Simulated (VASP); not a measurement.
# Sc2MnSe4 with PBEsol + U: from relaxation to properties, part 4 of 10

How well does PBEsol + U reproduce what experiment finds for Sc2MnSe4? The cell is relaxed first, and properties follow on it. The start is a computed cell from the Materials Project.

VASP 6.6.1; PBEsol, DFT+U (Mn d 4 eV), spin-polarised from a ferromagnetic start; plane waves and PAW (Sc_sv, Mn_pv, Se).

Still holding for the runs below: The magnetic state follows from one typed start and may not be the lowest. Experiment finds antiferromagnetic order in this phase (below 2.04 K, arxiv:2204.00677), so this ferromagnetic run describes another state.

So far, gap on the k-mesh (eV): step 2 (relaxing cell and atoms (PBEsol + U)) 0.483; step 3 (second relaxation) 0.483.

## 4. Density, ELF and potential (PBEsol + U)

The relaxed cell gets a fresh self-consistent run, on a basis set for its own volume, to fix the density and to check the remaining stress.

INCAR

```
SYSTEM = Sc2MnSe4
PREC = Accurate
ENCUT = 400
EDIFF = 1E-06
NELM = 100
ISMEAR = 0
SIGMA = 0.05
LREAL = .FALSE.
ALGO = Normal
GGA = PS
NBANDS = 85
ISPIN = 2
MAGMOM = 0 0 0 0 4 4 0 0 0 0 0 0 0 0
LDAU = .TRUE.
LDAUTYPE = 2
LDAUL = -1 2 -1
LDAUU = 0 4 0
LDAUJ = 0 0 0
LDAUPRINT = 1
LASPH = .TRUE.
LMAXMIX = 4
LORBIT = 11
LWAVE = .FALSE.
LCHARG = .TRUE.
ISIF = 2
LELF = .TRUE.
LVHAR = .TRUE.
```

POSCAR

```
Sc2MnSe4
1.0
    0.0000000000      5.5341542878      5.5341542878
    5.5341542878      0.0000000000      5.5341542878
    5.5341542878      5.5341542878      0.0000000000
Sc Mn Se
4 2 8
Direct
    0.1250000000      0.1250000000      0.1250000000
    0.6250000000      0.1250000000      0.1250000000
    0.1250000000      0.6250000000      0.1250000000
    0.1250000000      0.1250000000      0.6250000000
    0.5000000000      0.5000000000      0.5000000000
    0.7500000000      0.7500000000      0.7500000000
    0.3676324758      0.8971025627      0.3676324758
    0.8823675242      0.8823675242      0.3528974373
    0.3528974373      0.8823675242      0.8823675242
    0.8823675242      0.8823675242      0.8823675242
    0.8971025627      0.3676324758      0.3676324758
    0.3676324758      0.3676324758      0.3676324758
    0.3676324758      0.3676324758      0.8971025627
    0.8823675242      0.3528974373      0.8823675242
```

KPOINTS

```
Automatic mesh
0
Gamma
4 4 4
0 0 0
```

The projector-augmented-wave data sets are Sc_sv, Mn_pv and Se (PBE family, release 64).

Command:

```sh
$ mpirun -np 8 vasp_std
```

Log:

```text
[banner, memory and clock lines left out]
running    8 mpi-ranks, on    1 nodes
 distrk:  each k-point on    8 cores,    1 groups
 distr:  one band on    1 cores,    8 groups

 POSCAR found type information on POSCAR ScMnSe
 POSCAR found :  3 types and      14 ions
 [... a notice as in an earlier step ...]

 [... a notice as in an earlier step ...]

 LDA part: xc-table for (Slater+PW92), standard interpolation
|                                                                             |
|           W    W    AA    RRRRR   N    N  II  N    N   GGGG   !!!           |
|           W    W   A  A   R    R  NN   N  II  NN   N  G    G  !!!           |
|           W    W  A    A  R    R  N N  N  II  N N  N  G       !!!           |
|           W WW W  AAAAAA  RRRRR   N  N N  II  N  N N  G  GGG   !            |
|           WW  WW  A    A  R   R   N   NN  II  N   NN  G    G                |
|           W    W  A    A  R    R  N    N  II  N    N   GGGG   !!!           |
|                                                                             |
|     The number of bands has been changed from the values supplied in        |
|     The orbitals not found in the WAVECAR file will be initialized with     |
|     random numbers, which is usually adequate. For correlated               |
|     calculations, however, you should redo the groundstate calculation.     |
|     I found NBANDS = 85. Now, NBANDS = 88.                                  |
|                                                                             |

 POSCAR, INCAR and KPOINTS ok, starting setup
 FFT: planning ... GRIDC
 FFT: planning ... GRID_SOFT
 FFT: planning ... GRID
 WAVECAR not read
 entering main loop
       N       E                     dE             d eps       ncg     rms          rms(c)
DAV:   1     0.145424969521E+04    0.14542E+04   -0.45747E+04  3064   0.107E+03
DAV:   2     0.951089928813E+02   -0.13591E+04   -0.13057E+04  2816   0.396E+02
DAV:   3    -0.863769206782E+02   -0.18149E+03   -0.16994E+03  4512   0.142E+02
DAV:   4    -0.996122399554E+02   -0.13235E+02   -0.13139E+02  4576   0.447E+01
DAV:   5    -0.998487095143E+02   -0.23647E+00   -0.23598E+00  4568   0.799E+00    0.222E+01
DAV:   6    -0.916489754411E+02    0.81997E+01   -0.42096E+01  4320   0.354E+01    0.187E+01
DAV:   7    -0.920965045714E+02   -0.44753E+00   -0.62532E+00  4016   0.108E+01    0.110E+01
DAV:   8    -0.922560830499E+02   -0.15958E+00   -0.49328E-01  4136   0.285E+00    0.471E+00
DAV:   9    -0.922138756553E+02    0.42207E-01   -0.11163E-01  3728   0.127E+00    0.141E+00
DAV:  10    -0.922187788447E+02   -0.49032E-02   -0.25717E-02  4096   0.786E-01    0.380E-01
DAV:  11    -0.922192218545E+02   -0.44301E-03   -0.21319E-03  3864   0.234E-01    0.220E-01
DAV:  12    -0.922196184447E+02   -0.39659E-03   -0.10107E-03  3904   0.109E-01    0.114E-01
DAV:  13    -0.922197867913E+02   -0.16835E-03   -0.18063E-04  3768   0.514E-02    0.420E-02
DAV:  14    -0.922198218891E+02   -0.35098E-04   -0.33681E-05  3456   0.241E-02    0.259E-02
DAV:  15    -0.922198372147E+02   -0.15326E-04   -0.13038E-05  3080   0.133E-02    0.124E-02
DAV:  16    -0.922198398561E+02   -0.26413E-05   -0.18729E-06  2680   0.629E-03    0.404E-03
DAV:  17    -0.922198407505E+02   -0.89444E-06   -0.64038E-07  2200   0.395E-03
   1 F= -.92219841E+02 E0= -.92219841E+02  d E =-.138570E-11  mag=    10.0000
```

It took 44 s on 8 MPI ranks of Intel Xeon 6975P-C (Granite Rapids), shared host; peak memory 1.8 GiB.

From OUTCAR (step 4):

```text
 Found      8 irreducible k-points:

   k-points           NKPTS =      8   k-points in BZ     NKDIM =      8   number of bands    NBANDS=     88

   NELECT =     118.0000    total number of electrons

atom =   5  type =  2  l = 2

 onsite density matrix

spin component  1

  0.9351 -0.0000  0.0000 -0.0000 -0.0000
 -0.0000  0.9351  0.0000 -0.0000 -0.0000
  0.0000  0.0000  0.9323 -0.0000  0.0000
 -0.0000 -0.0000 -0.0000  0.9351 -0.0000
 -0.0000 -0.0000  0.0000 -0.0000  0.9323

spin component  2

  0.0598  0.0000 -0.0000  0.0000 -0.0000
  0.0000  0.0598 -0.0000  0.0000  0.0000
 -0.0000 -0.0000  0.0204  0.0000  0.0000
  0.0000  0.0000  0.0000  0.0598  0.0000
 -0.0000  0.0000  0.0000  0.0000  0.0204

 occupancies and eigenvectors

  o =  0.0204  v =  0.0000  0.0000  0.0000  0.0000  0.0000  0.0000  0.0000 -0.9997  0.0000  0.0251      0.0000  0.0000  0.0000  0.0000  0.0000  0.0000  0.0000  0.0000  0.0000  0.0000
  o =  0.0204  v =  0.0000  0.0000  0.0000  0.0000  0.0000  0.0000 -0.0000  0.0251  0.0000  0.9997      0.0000  0.0000  0.0000  0.0000  0.0000  0.0000  0.0000  0.0000  0.0000  0.0000
  o =  0.0598  v =  0.0000  0.0000  0.0000  0.0000  0.0000  0.0000 -0.9998  0.0000  0.0187 -0.0000      0.0000  0.0000  0.0000  0.0000  0.0000  0.0000  0.0000  0.0000  0.0000  0.0000
  o =  0.0598  v =  0.0000  0.0000  0.0000  0.0000  0.0000  0.0000  0.0187  0.0000  0.9998 -0.0000      0.0000  0.0000  0.0000  0.0000  0.0000  0.0000  0.0000  0.0000  0.0000  0.0000
  o =  0.0598  v =  0.0000  0.0000  0.0000  0.0000  0.0000  1.0000  0.0000  0.0000  0.0000  0.0000      0.0000  0.0000  0.0000  0.0000  0.0000  0.0000  0.0000  0.0000  0.0000  0.0000
  o =  0.9323  v =  0.0000  0.0000  0.0582 -0.0000 -0.9983  0.0000  0.0000  0.0000  0.0000  0.0000      0.0000  0.0000  0.0000  0.0000  0.0000  0.0000  0.0000  0.0000  0.0000  0.0000
  o =  0.9323  v =  0.0000 -0.0000  0.9983  0.0000  0.0582  0.0000  0.0000  0.0000  0.0000  0.0000      0.0000  0.0000  0.0000  0.0000  0.0000  0.0000  0.0000  0.0000  0.0000  0.0000
  o =  0.9351  v =  1.0000  0.0000  0.0000  0.0000  0.0000  0.0000  0.0000  0.0000  0.0000  0.0000      0.0000  0.0000  0.0000  0.0000  0.0000  0.0000  0.0000  0.0000  0.0000  0.0000
  o =  0.9351  v =  0.0000  0.7470  0.0000 -0.6648  0.0000  0.0000  0.0000  0.0000  0.0000  0.0000      0.0000  0.0000  0.0000  0.0000  0.0000  0.0000  0.0000  0.0000  0.0000  0.0000
  o =  0.9351  v =  0.0000  0.6648 -0.0000  0.7470  0.0000  0.0000  0.0000  0.0000  0.0000  0.0000      0.0000  0.0000  0.0000  0.0000  0.0000  0.0000  0.0000  0.0000  0.0000  0.0000

atom =   6  type =  2  l = 2

 onsite density matrix

spin component  1

  0.9351 -0.0000 -0.0000 -0.0000 -0.0000
 -0.0000  0.9351  0.0000  0.0000  0.0000
 -0.0000  0.0000  0.9323 -0.0000 -0.0000
 -0.0000  0.0000 -0.0000  0.9351 -0.0000
 -0.0000  0.0000 -0.0000 -0.0000  0.9323

spin component  2

  0.0598  0.0000 -0.0000  0.0000  0.0000
  0.0000  0.0598 -0.0000 -0.0000 -0.0000
 -0.0000 -0.0000  0.0204  0.0000  0.0000
  0.0000 -0.0000  0.0000  0.0598 -0.0000
  0.0000 -0.0000  0.0000 -0.0000  0.0204

 occupancies and eigenvectors

  o =  0.0204  v =  0.0000  0.0000  0.0000  0.0000  0.0000  0.0000 -0.0000 -0.0316  0.0000  0.9995      0.0000  0.0000  0.0000  0.0000  0.0000  0.0000  0.0000  0.0000  0.0000  0.0000
  o =  0.0204  v =  0.0000  0.0000  0.0000  0.0000  0.0000  0.0000 -0.0000  0.9995  0.0000  0.0316      0.0000  0.0000  0.0000  0.0000  0.0000  0.0000  0.0000  0.0000  0.0000  0.0000
  o =  0.0598  v =  0.0000  0.0000  0.0000  0.0000  0.0000  0.0000  0.9995  0.0000  0.0320  0.0000      0.0000  0.0000  0.0000  0.0000  0.0000  0.0000  0.0000  0.0000  0.0000  0.0000
  o =  0.0598  v =  0.0000  0.0000  0.0000  0.0000  0.0000  0.0000  0.0320  0.0000 -0.9995  0.0000      0.0000  0.0000  0.0000  0.0000  0.0000  0.0000  0.0000  0.0000  0.0000  0.0000
  o =  0.0598  v =  0.0000  0.0000  0.0000  0.0000  0.0000  1.0000  0.0000  0.0000  0.0000  0.0000      0.0000  0.0000  0.0000  0.0000  0.0000  0.0000  0.0000  0.0000  0.0000  0.0000
  o =  0.9323  v =  0.0000 -0.0000 -0.9972  0.0000 -0.0744  0.0000  0.0000  0.0000  0.0000  0.0000      0.0000  0.0000  0.0000  0.0000  0.0000  0.0000  0.0000  0.0000  0.0000  0.0000
  o =  0.9323  v =  0.0000 -0.0000  0.0744  0.0000 -0.9972  0.0000  0.0000  0.0000  0.0000  0.0000      0.0000  0.0000  0.0000  0.0000  0.0000  0.0000  0.0000  0.0000  0.0000  0.0000
  o =  0.9351  v =  0.0000 -0.1871  0.0000  0.9823  0.0000  0.0000  0.0000  0.0000  0.0000  0.0000      0.0000  0.0000  0.0000  0.0000  0.0000  0.0000  0.0000  0.0000  0.0000  0.0000
  o =  0.9351  v =  0.0000 -0.9823  0.0000 -0.1871  0.0000  0.0000  0.0000  0.0000  0.0000  0.0000      0.0000  0.0000  0.0000  0.0000  0.0000  0.0000  0.0000  0.0000  0.0000  0.0000
  o =  0.9351  v =  1.0000  0.0000  0.0000  0.0000  0.0000  0.0000  0.0000  0.0000  0.0000  0.0000      0.0000  0.0000  0.0000  0.0000  0.0000  0.0000  0.0000  0.0000  0.0000  0.0000

 E-fermi :   3.3987

 k-point     2 :       0.2500    0.0000    0.0000
  band No.  band energies     occupation
    ...
     60       1.8160      1.00000
     61       1.9337      1.00000
     62       2.0601      1.00000
     63       2.9258      1.00000
     64       2.9258      1.00000
     65       4.0921      0.00000
     66       4.4037      0.00000
     67       4.4037      0.00000
     68       5.0286      0.00000
     69       5.0376      0.00000
    ...

 k-point     3 :       0.5000    0.0000    0.0000
  band No.  band energies     occupation
    ...
     60       2.0738      1.00000
     61       2.1166      1.00000
     62       2.1166      1.00000
     63       2.6306      1.00000
     64       2.6306      1.00000
     65       4.6427      0.00000
     66       4.6427      0.00000
     67       4.6658      0.00000
     68       4.8108      0.00000
     69       5.2289      0.00000
    ...

 k-point     4 :       0.2500    0.2500    0.0000
  band No.  band energies     occupation
    ...
     60       1.8151      1.00000
     61       1.8151      1.00000
     62       2.1202      1.00000
     63       2.6944      1.00000
     64       2.6944      1.00000
     65       4.0887      0.00000
     66       4.5760      0.00000
     67       4.5863      0.00000
     68       4.7630      0.00000
     69       5.2535      0.00000
    ...

  Total       -0.0239790     -0.0239790     -0.0239790      0.0000000      0.0000000      0.0000000
  in kB       -0.1133334     -0.1133334     -0.1133334      0.0000000      0.0000000      0.0000000
  external PRESSURE =      -0.1133334 kB  Pullay stress =       0.0000000 kB

 POSITION                                       TOTAL-FORCE (eV/Angst)
 -----------------------------------------------------------------------------------
      1.38354      1.38354      1.38354         0.000000      0.000000      0.000000
      1.38354      4.15062      4.15062         0.000000      0.000000      0.000000
      4.15062      1.38354      4.15062         0.000000      0.000000      0.000000
      4.15062      4.15062      1.38354         0.000000      0.000000      0.000000
      5.53415      5.53415      5.53415         0.000000      0.000000      0.000000
      8.30123      8.30123      8.30123         0.000000      0.000000      0.000000
      6.99924      4.06907      6.99924        -0.001989      0.001989     -0.001989
      6.83615      6.83615      9.76632         0.001989      0.001989     -0.001989
      9.76632      6.83615      6.83615        -0.001989      0.001989      0.001989
      9.76632      9.76632      9.76632        -0.001989     -0.001989     -0.001989
      4.06907      6.99924      6.99924         0.001989     -0.001989     -0.001989
      4.06907      4.06907      4.06907         0.001989      0.001989      0.001989
      6.99924      6.99924      4.06907        -0.001989     -0.001989      0.001989
      6.83615      9.76632      6.83615         0.001989     -0.001989      0.001989
 -----------------------------------------------------------------------------------
    total drift:                                0.000000      0.000000      0.000000

  FREE ENERGIE OF THE ION-ELECTRON SYSTEM (eV)
  ---------------------------------------------------
  free  energy   TOTEN  =       -92.2198407505 eV

  energy  without entropy=      -92.2198407505  energy(sigma->0) =      -92.21984075

[... 20 parts as in an earlier step ...]
```

With spin, VASP writes an ELF for each channel.

Numbers from this step:

```
SCF cycles   : 17
bands        : 88
Fermi energy : 3.399 eV
pressure     : -0.01133 GPa
```

Valence electrons inside each PAW sphere by angular momentum. Sphere charges, by row:

```tsv
atom	s (e)	p (e)	d (e)	tot (e)
Sc1	2.194	6.167	0.987	9.348
Sc2	2.194	6.167	0.987	9.348
Sc3	2.194	6.167	0.987	9.348
Sc4	2.194	6.167	0.987	9.348
Mn5	0.265	6.193	4.873	11.33
Mn6	0.265	6.193	4.873	11.33
Se7	1.439	2.472	0.018	3.929
Se8	1.439	2.472	0.018	3.929
Se9	1.439	2.472	0.018	3.929
Se10	1.439	2.472	0.018	3.929
Se11	1.439	2.472	0.018	3.929
Se12	1.439	2.472	0.018	3.929
Se13	1.439	2.472	0.018	3.929
Se14	1.439	2.472	0.018	3.929
```

Spin density in the ac plane at fractional y = 0.353, with atoms of Se within 0.2 Å of it.

Ten even steps from '0' (-0.01 e/Å³) to '9' (0.21 e/Å³), each cell a mean:
```
0000000000000000000000
0000000000000000000000
0000000000000000000000
0000000000000000000000
0000000000000000000000
0000000000000000000000
0000000011111000000000
0000000012343110000000
0000000012576410000000
0000000001499631000000
0000000000269741000000
0000000000024531000000
0000000000001221000000
0000000000000111000000
0000000000000000000000
0000000000000000000000
0000000000000000000000
0000000000000000000000
0000000000000000000000
0000000000000000000000
0000000000000000000000
0000000000000000000000
```
Columns run along a (7.8 Å), rows up along c (7.8 Å). Atoms in or near the plane, at fractional coordinates: Se at (0.90, 0.37), Se at (0.37, 0.37), Se at (0.37, 0.90), Se at (0.88, 0.88).

ELF of up spins in the ac plane at fractional y = 0.353, with atoms of Se within 0.2 Å of it. It is the smooth field of the valence electrons, not physical close to the nuclei.

Values, 12 rows by 16 columns, each cell a mean:
```
0.63 0.19 0.33 0.79 0.84 0.65 0.70 0.85 0.65 0.19 0.31 0.78 0.86 0.74 0.76 0.85
0.83 0.51 0.15 0.50 0.82 0.76 0.63 0.80 0.82 0.48 0.15 0.52 0.83 0.74 0.54 0.77
0.84 0.65 0.17 0.10 0.43 0.72 0.82 0.84 0.79 0.55 0.12 0.12 0.52 0.79 0.84 0.85
0.71 0.48 0.13 0.04 0.06 0.19 0.34 0.39 0.37 0.27 0.10 0.04 0.08 0.28 0.58 0.73
0.17 0.13 0.15 0.28 0.33 0.24 0.16 0.17 0.21 0.18 0.14 0.19 0.32 0.30 0.21 0.17
0.15 0.07 0.38 0.73 0.80 0.75 0.53 0.24 0.22 0.24 0.18 0.41 0.75 0.80 0.75 0.52
0.65 0.24 0.37 0.79 0.85 0.76 0.80 0.72 0.32 0.18 0.17 0.45 0.83 0.80 0.77 0.84
0.80 0.55 0.23 0.56 0.80 0.65 0.56 0.81 0.73 0.33 0.13 0.32 0.77 0.79 0.55 0.67
0.81 0.66 0.24 0.19 0.55 0.76 0.79 0.85 0.83 0.56 0.12 0.08 0.42 0.77 0.83 0.81
0.72 0.52 0.20 0.10 0.15 0.35 0.61 0.74 0.72 0.46 0.11 0.05 0.07 0.25 0.58 0.74
0.20 0.17 0.23 0.38 0.46 0.40 0.28 0.22 0.20 0.13 0.15 0.32 0.41 0.34 0.21 0.19
0.12 0.07 0.40 0.74 0.80 0.78 0.75 0.53 0.15 0.06 0.34 0.73 0.82 0.81 0.75 0.49
```
Columns run along a (7.8 Å), rows up along c (7.8 Å). Atoms in or near the plane, at fractional coordinates: Se at (0.90, 0.37), Se at (0.37, 0.37), Se at (0.37, 0.90), Se at (0.88, 0.88).

Valence density in the ac plane at fractional y = 0.353, with atoms of Se within 0.2 Å of it. It is the smooth field of the valence electrons, not physical close to the nuclei.

Ten even steps from '0' (-0.03 e/Å³) to '9' (0.83 e/Å³), each cell a mean:
```
2111389789621113799985
4211269407942112696278
6211148725962111487029
7311125888963101258769
7310012479863100125899
5310001134542100012467
3210000112322100001123
1111000011222110000111
1111111111233211111111
1111233322244322233221
1112356653234322466642
3112479997422223589996
5211379559732112498579
8421259405952111378208
9521137845963101148747
9521124799963100125899
7421112357753100012468
4321111123432100001123
2211111111221110001111
1111222221111111111111
1112345542111112333221
1112479985311113577642
```
Columns run along a (7.8 Å), rows up along c (7.8 Å). Atoms in or near the plane, at fractional coordinates: Se at (0.90, 0.37), Se at (0.37, 0.37), Se at (0.37, 0.90), Se at (0.88, 0.88).

In this run the pressure is -0.01 GPa, small enough to go on.

[end of part 4 of 10]

[Lines on the potential files, build, host, timing and source positions are cut from VASP's logs without a mark.]

[Logs are printed without paths, hosts, clocks, repeated set-up lines and the standing remarks that a program may print on its own settings, such as how far it seeks lower states.]

[Hosts, paths, dates, database ids (printed as entryN), source tags and the programs' standing remarks are cut or masked in the printed files.]

[A measured line is paired with the nearest computed mode of its activity, which favours agreement.]

[In band tables of VASP the shares of atoms and orbitals are scaled to a sum of 1 inside the atoms' spheres.]
